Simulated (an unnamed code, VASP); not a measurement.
## Cross-check of SmS between VASP and the unnamed code

One calculation is typed for both programs; each brings its own data sets and cutoff. How far apart do they land?

Calculated with the unnamed code; plane waves, with VASP 6.6.1 beside it; band structure at HSE06.

In doubt: where a d or f shell is part filled, a hybrid can land on a higher state, so the values of those runs are not to be relied on; a part-filled 4f shell, where there is one, can sit in one of many states, so energies may not be the lowest and differences between runs may mislead; derivatives with an open 4f shell can jump between states, which bears on forces and vibrations.

### Step 1. The starting structure

Symmetry: Fm-3m, No. 225, cubic system. Conventional cell: a = 5.662 Å, b = 5.662 Å, c = 5.662 Å, α = 90.00°, β = 90.00°, γ = 90.00°. Sm has 6 S at 2.83 Å nearest. Nearest to S lie 6 Sm at 2.83 Å. Farther neighbours and most contacts between anions are not listed.

### Step 2. VASP: band structure, HSE06

Levels along a path test the potential and the projectors away from the mesh points.

Lines of VASP's logs that name or quote its potential files are left out.

File INCAR:

```
SYSTEM = SmS
PREC = Accurate
ENCUT = 450
EDIFF = 1E-06
NELM = 100
ISMEAR = 0
SIGMA = 0.02
LREAL = .FALSE.
ALGO = Normal
LHFCALC = .TRUE.
AEXX = 0.25
GGA = PE
HFSCREEN = 0.2
LASPH = .TRUE.
NBANDS = 22
ISPIN = 2
MAGMOM = 5.65 -0.08
LMAXMIX = 6
PRECFOCK = Fast
LORBIT = 11
LWAVE = .FALSE.
LCHARG = .FALSE.
KPAR = 8
```

File POSCAR:

```
SmS
1.0
    0.0000000000      2.8310008525      2.8310008525
    2.8310008525      0.0000000000      2.8310008525
    2.8310008525      2.8310008525      0.0000000000
Sm S
1 1
Direct
    0.5000000000      0.5000000000      0.5000000000
    0.0000000000      0.0000000000      0.0000000000
```

File KPOINTS:

```
Automatic mesh
0
Gamma
4 4 4
0 0 0
```

File KPOINTS_OPT:

```
Line mode
6
Line-mode
Reciprocal
  0.00000000   0.00000000   0.00000000 GAMMA
  0.50000000   0.00000000   0.50000000 X

  0.50000000   0.00000000   0.50000000 X
  0.50000000   0.25000000   0.75000000 W

  0.50000000   0.25000000   0.75000000 W
  0.37500000   0.37500000   0.75000000 K

  0.37500000   0.37500000   0.75000000 K
  0.00000000   0.00000000   0.00000000 GAMMA

  0.00000000   0.00000000   0.00000000 GAMMA
  0.50000000   0.50000000   0.50000000 L

  0.50000000   0.50000000   0.50000000 L
  0.62500000   0.25000000   0.62500000 U

  0.62500000   0.25000000   0.62500000 U
  0.50000000   0.25000000   0.75000000 W

  0.50000000   0.25000000   0.75000000 W
  0.50000000   0.50000000   0.50000000 L

  0.50000000   0.50000000   0.50000000 L
  0.37500000   0.37500000   0.75000000 K

  0.62500000   0.25000000   0.62500000 U
  0.50000000   0.00000000   0.50000000 X
```

PAW data sets: Sm and S (PBE family, release 64).

The run is started by

```sh
$ mpirun -np 8 vasp_std
```

Numbers of over 12 decimals in the logs are rounded to 6 here.

The program printed:

```text
[banner, memory and clock lines left out]
running    8 mpi-ranks, on    1 nodes
 distrk:  each k-point on    1 cores,    8 groups
 distr:  one band on    1 cores,    1 groups

 POSCAR found type information on POSCAR SmS
 POSCAR found :  2 types and       2 ions
|                                                                             |
|           W    W    AA    RRRRR   N    N  II  N    N   GGGG   !!!           |
|           W    W   A  A   R    R  NN   N  II  NN   N  G    G  !!!           |
|           W    W  A    A  R    R  N N  N  II  N N  N  G       !!!           |
|           W WW W  AAAAAA  RRRRR   N  N N  II  N  N N  G  GGG   !            |
|           WW  WW  A    A  R   R   N   NN  II  N   NN  G    G                |
|           W    W  A    A  R    R  N    N  II  N    N   GGGG   !!!           |
|                                                                             |
|     For optimal performance we recommend to set                             |
|       NCORE = 2 up to number-of-cores-per-socket                            |
|     NCORE specifies how many cores store one orbital (NPAR=cpu/NCORE).      |
|     This setting can greatly improve the performance of VASP for DFT.       |
|     The default, NCORE=1 might be grossly inefficient on modern             |
|     multi-core architectures or massively parallel machines. Do your        |
|     Unfortunately you need to use the default for GW and RPA                |
|     calculations (for HF NCORE is supported but not extensively tested      |
|     yet).                                                                   |
|                                                                             |

 LDA part: xc-table for (Slater+PW92), standard interpolation
 found WAVECAR, reading the header
 POSCAR, INCAR and KPOINTS ok, starting setup
 FFT: planning ... GRIDC
 FFT: planning ... GRID_SOFT
 FFT: planning ... GRID
 reading WAVECAR
 the WAVECAR file was read successfully
 initial charge from wavefunction
 entering main loop
       N       E                     dE             d eps       ncg     rms          rms(c)
DAV:   1    -0.269761335846E+02   -0.26976E+02   -0.29152E+00   960   0.492E+01    0.389E+00
DAV:   2    -0.271078479309E+02   -0.13171E+00   -0.17900E+00  1010   0.198E+01    0.591E+00
DAV:   3    -0.271079029725E+02   -0.55042E-04   -0.27596E-01   860   0.132E+01    0.402E+00
DAV:   4    -0.271425629926E+02   -0.34660E-01   -0.23561E-01  1090   0.994E+00    0.228E+00
DAV:   5    -0.271290051360E+02    0.13558E-01   -0.79435E-02   938   0.829E+00    0.146E+00
DAV:   6    -0.271324059925E+02   -0.34009E-02   -0.10155E-02  1144   0.106E+00    0.812E-01
DAV:   7    -0.271312803554E+02    0.11256E-02   -0.12775E-02   966   0.249E+00    0.363E-01
DAV:   8    -0.271339421995E+02   -0.26618E-02   -0.44586E-02  1182   0.143E+00    0.227E-01
DAV:   9    -0.272246834133E+02   -0.90741E-01   -0.72519E-01  1026   0.498E+00    0.268E-01
DAV:  10    -0.275779319094E+02   -0.35325E+00   -0.17137E+00   998   0.102E+01    0.623E-01
DAV:  11    -0.277167947256E+02   -0.13886E+00   -0.20982E-01   994   0.647E+00    0.799E-01
DAV:  12    -0.277236122582E+02   -0.68175E-02   -0.36565E-02  1076   0.510E+00    0.100E+00
DAV:  13    -0.277243899314E+02   -0.77767E-03   -0.59462E-03  1194   0.134E+00    0.638E-01
DAV:  14    -0.277217287016E+02    0.26612E-02   -0.31572E-03  1068   0.148E+00    0.268E-01
[...]
DAV:  19    -0.277219895131E+02   -0.98495E-04   -0.10910E-05  1052   0.844E-02    0.293E-02
DAV:  20    -0.277219124563E+02    0.77057E-04   -0.43570E-06   818   0.431E-02    0.193E-02
DAV:  21    -0.277219198582E+02   -0.74019E-05   -0.17523E-06   584   0.390E-02    0.106E-02
DAV:  22    -0.277219134140E+02    0.64442E-05   -0.70487E-07   608   0.209E-02    0.623E-03
DAV:  23    -0.277219241708E+02   -0.10757E-04   -0.47539E-07   476   0.161E-02    0.423E-03
DAV:  24    -0.277219162495E+02    0.79213E-05   -0.23910E-07   478   0.107E-02    0.272E-03
DAV:  25    -0.277219185038E+02   -0.22543E-05   -0.22251E-07   520   0.802E-03    0.163E-03
DAV:  26    -0.277219189387E+02   -0.43487E-06   -0.14901E-07   486   0.662E-03
   1 F= -.27721919E+02 E0= -.27721638E+02  d E =-.561755E-03  mag=     5.9062
 Start KPOINTS_OPT (optional k-point list driver)
k-point batch [1-8\60]
       N       E                     dE             ncg
DAV:   1     0.134857999569E+03   -0.38366E+04      996
DAV:   2    -0.934526568730E+03   -0.10694E+04     1054
DAV:   3    -0.109033937519E+04   -0.15581E+03     1202
DAV:   4    -0.110487973296E+04   -0.14540E+02     1346
DAV:   5    -0.110598770686E+04   -0.11080E+01     1164
DAV:   6    -0.110606782048E+04   -0.80114E-01     1160
DAV:   7    -0.110607785922E+04   -0.10039E-01     1198
DAV:   8    -0.110607840137E+04   -0.54215E-03     1122
DAV:   9    -0.110607846117E+04   -0.59802E-04      978
DAV:  10    -0.110607846554E+04   -0.43653E-05      768
DAV:  11    -0.110607846602E+04   -0.47861E-06      568
[...]
k-point batch [57-60\60]
       N       E                     dE             ncg
DAV:   1     0.303031933480E+04   -0.28843E+04      492
DAV:   2     0.251852333092E+04   -0.51180E+03      522
DAV:   3     0.244388245277E+04   -0.74641E+02      636
DAV:   4     0.243683538622E+04   -0.70471E+01      676
DAV:   5     0.243627116664E+04   -0.56422E+00      620
DAV:   6     0.243622566584E+04   -0.45501E-01      548
DAV:   7     0.243621856976E+04   -0.70961E-02      626
DAV:   8     0.243621815807E+04   -0.41169E-03      532
DAV:   9     0.243621810921E+04   -0.48865E-04      532
DAV:  10     0.243621810609E+04   -0.31201E-05      394
DAV:  11     0.243621810574E+04   -0.35225E-06      328
```

From OUTCAR (step 2):

```text
ion  position               nearest neighbor table
   1  0.500  0.500  0.500-   2 2.83   2 2.83   2 2.83   2 2.83   2 2.83   2 2.83
   2  0.000  0.000  0.000-   1 2.83   1 2.83   1 2.83   1 2.83   1 2.83   1 2.83

  LATTYP: Found a face centered cubic cell.
 ALAT       =     5.6620017050

 Subroutine GETGRP returns: Found 48 space group operations
 (whereof 48 operations were pure point group operations)

The static configuration has the point symmetry O_h .

 Found      8 irreducible k-points:

   k-points           NKPTS =      8   k-points in BZ     NKDIM =     64   number of bands    NBANDS=     22

   dimension x,y,z NGX =    28 NGY =   28 NGZ =   28
   dimension x,y,z NGXF=    56 NGYF=   56 NGZF=   56

   ENCUT  =  450.0 eV  33.07 Ry    5.75 a.u.   6.92  6.92  6.92*2*pi/ulx,y,z

   NELECT =      22.0000    total number of electrons

 k-points in reciprocal lattice and weights: Automatic mesh
   0.00000000  0.00000000  0.00000000       0.016
   0.25000000  0.00000000  0.00000000       0.125
   0.50000000  0.00000000  0.00000000       0.062
   0.25000000  0.25000000  0.00000000       0.094
   0.50000000  0.25000000  0.00000000       0.375
  -0.25000000  0.25000000  0.00000000       0.188
   0.50000000  0.50000000  0.00000000       0.047
  -0.25000000  0.50000000  0.25000000       0.094

  exchange ACFDT corr.  =         0.00000000  see jH, gK, PRB 81, 115126

 average (electrostatic) potential at core
       1 -32.0993       2 -82.9973

 E-fermi :   5.6899

 spin component 1
 k-point     1 :       0.0000    0.0000    0.0000
  band No.  band energies     occupation
    ...
      9       2.5826      1.00000
     10       4.0317      1.00000
     11       4.0535      1.00000
     12       4.0627      1.00000
     13       4.2747      1.00000
     14       5.9076      0.00000
     15       6.4847      0.00000
     16       6.5051      0.00000
     17       6.5122      0.00000
     18       7.6485      0.00000
    ...

 k-point     2 :       0.2500    0.0000    0.0000
  band No.  band energies     occupation
    ...
     10       3.2104      1.00000
     11       3.2588      1.00000
     12       3.2842      1.00000
     13       4.2016      1.00000
     14       5.6804      0.75000
     15       7.1665      0.00000
     16       7.2798      0.00000
     17       7.9095      0.00000
     18       8.1898      0.00000
     19      10.1168      0.00000
    ...

 k-point     3 :       0.5000    0.0000    0.0000
  band No.  band energies     occupation
    ...
     10       2.9709      1.00000
     11       2.9998      1.00000
     12       3.0251      1.00000
     13       4.1670      1.00000
     14       5.5769      1.00000
     15       7.4057      0.00000
     16       9.1238      0.00000
     17       9.6510      0.00000
     18      10.0649      0.00000
     19      10.0899      0.00000
    ...

 k-point     4 :       0.2500    0.2500    0.0000
  band No.  band energies     occupation
    ...
     10       3.0961      1.00000
     11       3.4616      1.00000
     12       3.5120      1.00000
     13       4.3049      1.00000
     14       4.9954      1.00000
     15       5.7894      0.00000
     16       7.5546      0.00000
     17       8.3843      0.00000
     18       8.7797      0.00000
     19       9.4349      0.00000
    ...

 k-point     5 :       0.5000    0.2500    0.0000
  band No.  band energies     occupation
    ...
     10       2.9712      1.00000
     11       3.0161      1.00000
     12       3.1087      1.00000
     13       4.2007      1.00000
     14       5.4280      1.00000
     15       6.4044      0.00000
     16       7.5716      0.00000
     17      10.1497      0.00000
     18      10.6463      0.00000
     19      10.9924      0.00000
    ...

 k-point     6 :      -0.2500    0.2500    0.0000
  band No.  band energies     occupation
    ...
     10       3.0302      1.00000
     11       3.0463      1.00000
     12       3.0833      1.00000
     13       4.2116      1.00000
     14       5.5260      1.00000
     15       7.4164      0.00000
     16       8.1313      0.00000
     17       8.7880      0.00000
     18       9.2126      0.00000
     19       9.9007      0.00000
    ...

  energy-cutoff  :      450.00
  volume of cell :       45.38
      direct lattice vectors                 reciprocal lattice vectors
     0.000000000  2.831000852  2.831000852    -0.176615984  0.176615984  0.176615984
     2.831000852  0.000000000  2.831000852     0.176615984 -0.176615984  0.176615984
     2.831000852  2.831000852  0.000000000     0.176615984  0.176615984 -0.176615984

 POSITION                                       TOTAL-FORCE (eV/Angst)
 -----------------------------------------------------------------------------------
      2.83100      2.83100      2.83100         0.000000      0.000000      0.000000
      0.00000      0.00000      0.00000        -0.000000     -0.000000     -0.000000
 -----------------------------------------------------------------------------------
    total drift:                               -0.000000      0.000007     -0.000004

  FREE ENERGIE OF THE ION-ELECTRON SYSTEM (eV)
  ---------------------------------------------------
  free  energy   TOTEN  =       -27.7219189387 eV

  energy  without entropy=      -27.7213571838  energy(sigma->0) =      -27.72163806

 total charge
# of ion       s       p       d       f       tot
--------------------------------------------------
    1        2.034   5.722   0.401   5.559  13.715
    2        1.315   2.504   0.000   0.000   3.818
--------------------------------------------------
tot          3.348   8.225   0.401   5.559  17.534

 magnetization (x)
# of ion       s       p       d       f       tot
--------------------------------------------------
    1       -0.019  -0.084   0.109   5.519   5.525
    2       -0.009  -0.071   0.000   0.000  -0.080
--------------------------------------------------
tot         -0.028  -0.155   0.109   5.519   5.445

[... 6 further parts left out ...]
```

Spin-orbit coupling is off here; with elements this heavy it splits and shifts levels by tenths of an eV or more.

(Part 1 of 2 ends here.)

[Lines on the potential files, build, host, timing and source positions are cut from VASP's logs without a mark.]

[Logs are printed without paths, hosts, clocks, repeated set-up lines and the standing remarks that a program may print on its own settings, such as how far it seeks lower states.]

[Hosts, paths, dates, database ids (printed as entryN), source tags and the programs' standing remarks are cut or masked in the printed files.]
